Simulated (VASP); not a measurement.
**Shielding tensors and field gradients of BaF2 (Frankdicksonite)**

What are the shielding tensors of BaF2 (Frankdicksonite)? The cell is of the fluorite type, one of the forms listed for this formula. The start is a cell from a database of measured crystal structures.

Calculated with VASP 6.6.1; PBE; plane waves and PAW (Ba_sv, F), in the first sound run; inputs show where later runs differ.

## (1) Set-up

It takes space group Fm-3m (No. 225, cubic). Conventional cell: a = 6.200 Å, b = 6.200 Å, c = 6.200 Å, α = 90.00°, β = 90.00°, γ = 90.00°. Nearest to Ba lie 8 F at 2.68 Å. Nearest to F lie 4 Ba at 2.68 Å. Farther neighbours and most contacts between anions are not listed.

## (2) Ground state

A ground-state run shows first whether the cell has a gap, which the response steps need; its size sets how fine their mesh has to be.

INCAR reads:

```
SYSTEM = BaF2
PREC = Accurate
ENCUT = 520
EDIFF = 1E-07
NELM = 100
ISMEAR = 0
SIGMA = 0.01
LREAL = .FALSE.
ALGO = Normal
GGA = PE
NBANDS = 18
LORBIT = 11
LWAVE = .FALSE.
LCHARG = .FALSE.
KPAR = 2
```

POSCAR reads:

```
BaF2
1.0
    0.0000000000      3.1000500000      3.1000500000
    3.1000500000      0.0000000000      3.1000500000
    3.1000500000      3.1000500000      0.0000000000
Ba F
1 2
Direct
    0.0000000000      0.0000000000      0.0000000000
    0.7500000000      0.7500000000      0.7500000000
    0.2500000000      0.2500000000      0.2500000000
```

KPOINTS reads:

```
Automatic mesh
0
Gamma
5 5 5
0 0 0
```

The projector-augmented-wave data sets are Ba_sv and F (PBE family, release 64).

Launch:

```
> mpirun -np 2 vasp_std
```

The log of the run:

```text
[banner, memory and clock lines left out]
running    2 mpi-ranks, on    1 nodes
 distrk:  each k-point on    1 cores,    2 groups
 distr:  one band on    1 cores,    1 groups

 POSCAR found type information on POSCAR BaF
 POSCAR found :  2 types and       3 ions
 LDA part: xc-table for (Slater+PW92), standard interpolation
 POSCAR, INCAR and KPOINTS ok, starting setup
 FFT: planning ... GRIDC
 FFT: planning ... GRID_SOFT
 FFT: planning ... GRID
 WAVECAR not read
 entering main loop
       N       E                     dE             d eps       ncg     rms          rms(c)
DAV:   1     0.147576583459E+03    0.14758E+03   -0.13282E+04   360   0.125E+03
DAV:   2    -0.114609903181E+02   -0.15904E+03   -0.15540E+03   460   0.270E+02
DAV:   3    -0.187478478483E+02   -0.72869E+01   -0.72641E+01   412   0.598E+01
DAV:   4    -0.188732226136E+02   -0.12537E+00   -0.12526E+00   468   0.775E+00
DAV:   5    -0.188774343036E+02   -0.42117E-02   -0.42113E-02   448   0.103E+00    0.857E+00
DAV:   6    -0.170843559327E+02    0.17931E+01   -0.80747E+00   374   0.225E+01    0.423E+00
DAV:   7    -0.170811545013E+02    0.32014E-02   -0.31360E-01   392   0.443E+00    0.219E+00
DAV:   8    -0.170990974359E+02   -0.17943E-01   -0.63831E-02   400   0.274E+00    0.300E-01
DAV:   9    -0.171056853087E+02   -0.65879E-02   -0.12525E-02   414   0.789E-01    0.136E-01
DAV:  10    -0.171086803256E+02   -0.29950E-02   -0.35854E-03   388   0.409E-01    0.480E-02
DAV:  11    -0.171086730862E+02    0.72394E-05   -0.39251E-04   462   0.151E-01    0.269E-02
DAV:  12    -0.171086829849E+02   -0.98987E-05   -0.93278E-05   380   0.679E-02    0.245E-03
DAV:  13    -0.171086834310E+02   -0.44606E-06   -0.14392E-06   454   0.968E-03    0.198E-03
DAV:  14    -0.171086839057E+02   -0.47471E-06   -0.17637E-07   334   0.334E-03    0.106E-03
DAV:  15    -0.171086839566E+02   -0.50864E-07   -0.16558E-07   322   0.287E-03
   1 F= -.17108684E+02 E0= -.17108684E+02  d E =-.501024E-28
```

Wall time 8 s (2 MPI ranks of Intel Xeon Platinum 8259CL at 2.50GHz (Skylake/Cascade Lake), shared host); peak memory 0.38 GiB.

Lines that name or quote the potential files are left out of all logs, and their timing lines are given in words.

OUTCAR, selected parts (step 2):

```text
ion  position               nearest neighbor table
   1  0.000  0.000  0.000-   2 2.68   2 2.68   2 2.68   3 2.68   3 2.68   3 2.68   2 2.68   3 2.68

  LATTYP: Found a face centered cubic cell.
 ALAT       =     6.2001000000

 Subroutine GETGRP returns: Found 48 space group operations
 (whereof 48 operations were pure point group operations)

The static configuration has the point symmetry O_h .

 Found     10 irreducible k-points:

   k-points           NKPTS =     10   k-points in BZ     NKDIM =     10   number of bands    NBANDS=     18

   dimension x,y,z NGX =    36 NGY =   36 NGZ =   36
   dimension x,y,z NGXF=    72 NGYF=   72 NGZF=   72

   ENCUT  =  520.0 eV  38.22 Ry    6.18 a.u.   8.15  8.15  8.15*2*pi/ulx,y,z

   NELECT =      24.0000    total number of electrons

 k-points in reciprocal lattice and weights: Automatic mesh
   0.00000000  0.00000000  0.00000000       0.008
   0.20000000  0.00000000  0.00000000       0.064
   0.40000000  0.00000000  0.00000000       0.064
   0.20000000  0.20000000  0.00000000       0.048
   0.40000000  0.20000000  0.00000000       0.192
  -0.40000000  0.20000000  0.00000000       0.192
  -0.20000000  0.20000000  0.00000000       0.096
   0.40000000  0.40000000  0.00000000       0.048
  -0.40000000  0.40000000  0.00000000       0.096
  -0.40000000  0.40000000  0.20000000       0.192

 average (electrostatic) potential at core
       1 -37.0143       2 -77.5433       3 -77.5433

 E-fermi :  -1.9940

 k-point     1 :       0.0000    0.0000    0.0000
  band No.  band energies     occupation
    ...
      8      -3.5655      2.00000
      9      -3.5655      2.00000
     10      -2.1479      2.00000
     11      -2.1479      2.00000
     12      -2.1479      2.00000
     13       4.6912      0.00000
     14       7.1079      0.00000
     15       7.1079      0.00000
     16       9.3151      0.00000
     17       9.3151      0.00000
    ...

 k-point     2 :       0.2000    0.0000    0.0000
  band No.  band energies     occupation
    ...
      8      -3.4116      2.00000
      9      -3.1778      2.00000
     10      -2.3914      2.00000
     11      -2.1964      2.00000
     12      -2.1964      2.00000
     13       5.5078      0.00000
     14       7.0908      0.00000
     15       7.0908      0.00000
     16       8.8904      0.00000
     17       9.3538      0.00000
    ...

 k-point     3 :       0.4000    0.0000    0.0000
  band No.  band energies     occupation
    ...
      8      -3.1919      2.00000
      9      -2.6974      2.00000
     10      -2.5311      2.00000
     11      -2.2377      2.00000
     12      -2.2377      2.00000
     13       6.7344      0.00000
     14       7.0977      0.00000
     15       7.0977      0.00000
     16       8.0460      0.00000
     17       9.4743      0.00000
    ...

  Total        0.8755083      0.8755083      0.8755083      0.0000000      0.0000000     -0.0000000
  in kB       23.5415346     23.5415346     23.5415346      0.0000000      0.0000000     -0.0000000
  external PRESSURE =      23.5415346 kB  Pullay stress =       0.0000000 kB

  energy-cutoff  :      520.00
  volume of cell :       59.58
      direct lattice vectors                 reciprocal lattice vectors
     0.000000000  3.100050000  3.100050000    -0.161287721  0.161287721  0.161287721
     3.100050000  0.000000000  3.100050000     0.161287721 -0.161287721  0.161287721
     3.100050000  3.100050000  0.000000000     0.161287721  0.161287721 -0.161287721

 POSITION                                       TOTAL-FORCE (eV/Angst)
 -----------------------------------------------------------------------------------
      0.00000      0.00000      0.00000         0.000000      0.000000     -0.000000
      4.65008      4.65008      4.65008         0.000000      0.000000      0.000000
      1.55002      1.55002      1.55002        -0.000000     -0.000000     -0.000000
 -----------------------------------------------------------------------------------
    total drift:                                0.000000      0.000000      0.000000

  FREE ENERGIE OF THE ION-ELECTRON SYSTEM (eV)
  ---------------------------------------------------
  free  energy   TOTEN  =       -17.1086839566 eV

  energy  without entropy=      -17.1086839566  energy(sigma->0) =      -17.10868396

 total charge
# of ion       s       p       d       tot
------------------------------------------
    1        1.999   5.651   0.231   7.881
    2        1.735   4.362   0.000   6.097
    3        1.735   4.362   0.000   6.097
--------------------------------------------------
tot          5.468  14.374   0.231  20.074

[... 3 further parts left out ...]
```

The gap is read on the k-mesh alone, so it is an upper bound where the band edges lie off the mesh. Harder data sets than Ba_sv exist (the GW ones), and pressures, volumes and forces can shift noticeably with them.

A gap read on the k-mesh alone can miss the band edges.

Numbers from this step:

- free energy (TOTEN): -17.11 eV
- Fermi energy: -1.994 eV
- pressure: 2.354 GPa
- gap on the k-mesh: 6.761 eV
- least direct gap on the k-mesh: 6.839 eV

The cell has a gap of 6.76 eV on this mesh and a pressure of +2.4 GPa, which holds the misfit of the given cell and coordinates with this functional, and any error of cutoff, mesh and data sets. Spin-orbit coupling is left out, which can shift or reorder these edges.

[end of part 1 of 3]

[Lines on the potential files, build, host, timing and source positions are cut from VASP's logs without a mark.]

[Logs are printed without paths, hosts, clocks, repeated set-up lines and the standing remarks that a program may print on its own settings, such as how far it seeks lower states.]

[Hosts, paths, dates, database ids (printed as entryN), source tags and the programs' standing remarks are cut or masked in the printed files.]
